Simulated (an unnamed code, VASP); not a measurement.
## Cross-check of P between VASP and the unnamed code

One calculation is typed for both programs; each brings its own data sets. How far apart do they land? The cell is taken from a series of runs on this material, whose earlier steps may have relaxed, scaled, displaced or heated it; both programs get it as it stands.

Program: the unnamed code. Level of theory: plane waves, with VASP 6.6.1 beside it; PBE with D3(BJ). Results are calculated unless marked as measured.

## 1. The starting structure

The structure is orthorhombic, space group Cmce (No. 64). Conventional cell: a = 3.422 Å, b = 10.502 Å, c = 4.035 Å, α = 90.00°, β = 90.00°, γ = 90.00°. Nearest to P lie 3 P at 2.25 Å.

## 2. The unnamed code: zone-centre phonons, PBE with D3(BJ)

The unnamed code runs on its PAW soft_1 files.

Second derivatives magnify differences that forces hide, and they need a tight electronic threshold.

input.yaml

```yaml
crystal:
  lattice:
    - [1.7110143091, -5.2512385984, 0.0]
    - [1.7110143091, 5.2512385984, 0.0]
    - [0.0, 0.0, 4.034916324]
  atoms:
    - { symbol: P, position: [0.8960824977, 0.1039175023, 0.0682365158] }
    - { symbol: P, position: [0.6039175023, 0.3960824977, 0.5682365158] }
    - { symbol: P, position: [0.1039175023, 0.8960824977, 0.9317634842] }
    - { symbol: P, position: [0.3960824977, 0.6039175023, 0.4317634842] }
kpoints:
  mp_grid: { grid: [16, 16, 12] }
hamiltonian:
  xc: pbe
  dispersion: d3bj
  pseudopotentials: { kind: paw, paw: { folder: soft_1 } }
scf:
  occupations: { method: methfessel_paxton, width: 0.2 }
output:
  eigenvalues: true
phonons:
  method: dfpt
```

On the command line:

```sh
$ dft run input.yaml --threads 8 --pin off --max-ram 16384MiB --backend cpu --events-out ev --progress --plain --runs-dir out
```

Numbers of over 12 decimals in the logs are rounded to 6 here.

Log:

```text
zone centre: on kpoints.mp_grid the ground state, and the responses unless they are solved on pairs of k-points, stand on 826 of the mesh's 3072 k-points, reduced under 2 symmetry operations, with k and −k counted as one. Each operation leaves every solved displacement unchanged or reverses it
Engine: dft, aarch64-unknown-linux-gnu
Pseudopotentials: kind: paw
Pseudopotential: P, paw, valence charge 5, recommended cutoff 420 eV (normal), soft_1/P.paw
Functional definition: PBE
  parameter kappa = 0.804
  parameter beta = 0.066725
  exchange = pbe_x(kappa = kappa, mu = beta*pi^2/3)
  correlation = pbe_c(beta = beta)
Crystal: 4 atoms, lattice volume = 72.507 Å³
Basis set: ecut = 420 eV, 1429 PW (Γ), exchange–correlation on 80×80×60 points (8 copies of the dense FFT grid, shifted against one another)
Bands: 14, of which v1, the nominal top of the filled ones, is band 10 counted from 1 (9 counted from 0)
Symmetry: 8 space group operations
k-points: 826 of 3072 (irreducible under 2 space group operations, time reversal used)
Non-local potential: P, projectors of the file, l = 0: 2, l = 1: 2, l = 2: 1
PAW form: soft (Blöchl's): semilocal exchange-correlation on the pseudo side does not see the compensation charge
PAW one-centre angular grid: P, 110 points (default); XC on 64 Gauss nodes
Initial density: superposition of atomic densities (chi_scale 0.1, normalization cell)
Initial wavefunctions: pseudopotential atomic-orbital guess
Functional: x = pbe(κ = 0.804, μ = 0.219515), c = pbe(β = 0.066725)
SCF iter   1: F=—  HF=-3024.240854 eV  |F-HF|=—  |Δ(HF+E_count)|=         —  Δρ=3.83e-2  dr2=6.67e-1  ethr=3.10e-3  ⟨swp⟩=7.2  Hψ=88241  notcnv=0
preconditioner: auto → Kerker (q_TF=auto, 2.201 Å⁻¹)  [metal: Δε(μ)=0.022 eV  Ē_g=8.992 eV  σ=0.200 eV  W_gap=0.09  n_scr=12 (ndim 8)  ℏωp=19.5 eV  f_vac=0.000  D(μ)=0.14/eV (n_scr^D=0)]
SCF iter   2: F=—  HF=-3024.160391 eV  |F-HF|=—  |Δ(HF+E_count)|=   8.05e-2  S|Δr|=    0.00e0  Δρ=2.30e-2  dr2=2.56e-1  ethr=3.10e-3  ⟨swp⟩=1.1  Hψ=18288  notcnv=0
SCF iter   3: F=—  HF=-3024.113032 eV  |F-HF|=—  |Δ(HF+E_count)|=   4.74e-2  S|Δr|=    0.00e0  Δρ=1.69e-3  dr2=1.63e-3  ethr=1.28e-3  ⟨swp⟩=1.2  Hψ=12479  notcnv=0
SCF iter   4: F=—  HF=-3024.115728 eV  |F-HF|=—  |Δ(HF+E_count)|=   2.70e-3  S|Δr|=    0.00e0  Δρ=5.92e-4  dr2=1.56e-4  ethr=8.17e-6  ⟨swp⟩=2.8  Hψ=21845  notcnv=0
SCF iter   5: F=—  HF=-3024.115856 eV  |F-HF|=—  |Δ(HF+E_count)|=   1.28e-4  S|Δr|=    0.00e0  Δρ=1.21e-4  dr2=1.27e-5  ethr=7.82e-7  ⟨swp⟩=2.4  Hψ=20455  notcnv=0
SCF iter   6: F=—  HF=-3024.115856 eV  |F-HF|=—  |Δ(HF+E_count)|=   5.63e-8  S|Δr|=    0.00e0  Δρ=2.95e-5  dr2=9.33e-7  ethr=6.35e-8  ⟨swp⟩=2.4  Hψ=19848  notcnv=0
SCF iter   7: F=—  HF=-3024.115856 eV  |F-HF|=—  |Δ(HF+E_count)|=   9.79e-8  S|Δr|=    0.00e0  Δρ=4.74e-6  dr2=1.81e-8  ethr=4.66e-9  ⟨swp⟩=2.1  Hψ=17869  notcnv=0
SCF iter   8: F=—  HF=-3024.115856 eV  |F-HF|=—  |Δ(HF+E_count)|=   2.05e-9  S|Δr|=    0.00e0  Δρ=1.06e-6  dr2=2.48e-9  ethr=9.04e-11  ⟨swp⟩=2.6  Hψ=20134  notcnv=0
SCF iter   9: F=—  HF=-3024.115856 eV  |F-HF|=—  |Δ(HF+E_count)|=  6.28e-11  S|Δr|=    0.00e0  Δρ=3.20e-7  dr2=1.88e-10  ethr=1.24e-11  ⟨swp⟩=2.7  Hψ=18994  notcnv=0
SCF iter  10: F=-3024.115856 eV  HF=-3024.115856 eV  |F-HF|=4.55e-13  |Δ(HF+E_count)|=  2.09e-11  S|Δr|=    0.00e0  Δρ=6.94e-8  dr2=5.02e-12  ethr=1.00e-12  ⟨swp⟩=7.4  Hψ=85919  notcnv=0
SCF 1 converged in 10 iterations: F = -3024.115856 eV  dr2 = 5.02e-12
  greatest PAW one-centre occupation: 0.810 electrons in one spin orbital (limit 2), on the P atom at site 2 (counted from 0), in its partial waves of l = 0
DFPT response loops at Γ: preconditioner auto → Kerker (q_TF=auto, 2.201 Å⁻¹) (partly filled bands, converged f_vac=0.000); β = 1.00, the filter's whole step (`scf.mixing.beta` (0.50) is not read by the response loops under this deck's `scf.mixing.preconditioner`; to damp them name `kerker` or `kerker_dos`, under which they read `scf.mixing.beta`, and type it under 1.00, their step now; both keys bind the ground state too); Broyden in place of MSR1
SCF converged after 10 iterations
Stability not checked: this state was not tested for a lower state beside it, because cold or Methfessel-Paxton smearing, or corrected tetrahedra, fill the levels in a way that the test cannot read (fill_not_monotonic; see scf.lower_state_search)
Free energy (F): -3024.115856 eV
Harris-Foulkes:  -3024.115856 eV  (|F-HF|=4.55e-13)
Internal energy: -3024.116886 eV  (E = F + TS)
E sigma→0 (E₀):  -3024.116113 eV
Entropy (-TS):   0.001030 eV (0.258 meV/atom)
Fermi energy:    8.147146 eV
Step filling:    the computed levels leave a gap of 0.0000 eV = 0.0 smearing widths at the electron count; against every level under it full and every level over it empty, smearing changes F+E_penalty+E_count by +0.183 meV and its σ→0 estimate by -0.075 meV
--- Per-component energies (eV) ---
  E_band       = 29.026507
  E_kinetic    = 273.219187
  E_local      = -227.391742  (includes V_loc(G=0)·N_el)
  E_nonlocal   = 130.152950
  E_hartree    = 63.438931
  E_xc         = -290.761483
  E_vxc        = -243.089478  (∫ρ·V_xc dr)
  E_paw        = -2232.542079  (= ΣΔE_a)
  E_vpaw       = -30.742250  (= ΣTr[D̂ρ^β])
  E_aug_tail   = -0.000001  (compensation charges beyond the density's cutoff)
  E_ewald      = -738.683111
  E_disp       = -1.549540  (pairwise vdW)
  E_smearing   = 0.001030  (= −TS)
  E_closure    = -0.000000  (closes the sum)
  Σ components = -3024.115856   (vs F -3024.115856, Δ=0.00e0)
--- Band table (eV; the first three rows and the last of 826) ---
  k-point 0: bands = [... 6 lower, 3.9836, 5.2543, 5.5063, 7.1842, 9.0889, 9.5589, 9.8687, 11.5815]
  k-point 1: bands = [... 6 lower, 3.7182, 5.2627, 5.9671, 6.9219, 9.0528, 9.8320, 9.9310, 11.3387]
  k-point 2: bands = [... 6 lower, 3.9694, 5.2789, 6.3327, 6.7537, 9.2166, 9.6705, 10.5750, 10.8176]
  k-point 825: bands = [... 6 lower, 5.5747, 5.5747, 6.9122, 6.9122, 9.3165, 9.3165, 10.4586, 10.4586]
--- Phonons (Γ-DFPT): 3 representative perturbations + reference, on 826 of 3072 k-points (Σ response iterations 9) ---
  k mesh reduced under 2 symmetry operations, with k and −k counted as one. Each operation leaves every solved displacement unchanged or reverses it
  ASR residual: 6.607e-6 → 0.000e0 eV/Å²; symmetrization residual: 1.462e-6 eV/Å²
  pairwise dispersion correction: d3bj (s6 = 1.0, s8 = 0.7875, a1 = 0.4289, a2_bohr = 4.4407), with the weights of each atom's references fixed at the reference crystal's, and the forces and stress that the weights' published response gives there kept as a pressure on the atom's counted neighbours (hamiltonian.dispersion)
  ASR residual per site (eV/Å²): 6.61e-6 6.61e-6 6.61e-6 6.61e-6
  Γ frequencies (cm⁻¹): 0.00 0.00 0.00 35.39 183.01 209.16 360.63 389.44 391.21 393.41 427.27 441.66
  non-analytic LO–TO correction: not included (Born effective charges unavailable; polar crystals: no LO–TO splitting at Γ)
```

Wall time 47 s (8 threads of Arm Neoverse V1, shared host); peak memory 2.6 GiB.

The column dr2 measures how far the density is from self-consistency, as an energy; F and HF (Harris–Foulkes) agree once it is small.

[end of part 1 of 2]

[Lines on the potential files, build, host, timing and source positions are cut from VASP's logs without a mark.]

[Logs are printed without paths, hosts, clocks, repeated set-up lines and the standing remarks that a program may print on its own settings, such as how far it seeks lower states.]

[Hosts, paths, dates, database ids (printed as entryN), source tags and the programs' standing remarks are cut or masked in the printed files.]

[VASP runs that did not converge can be left out without a line of their own.]
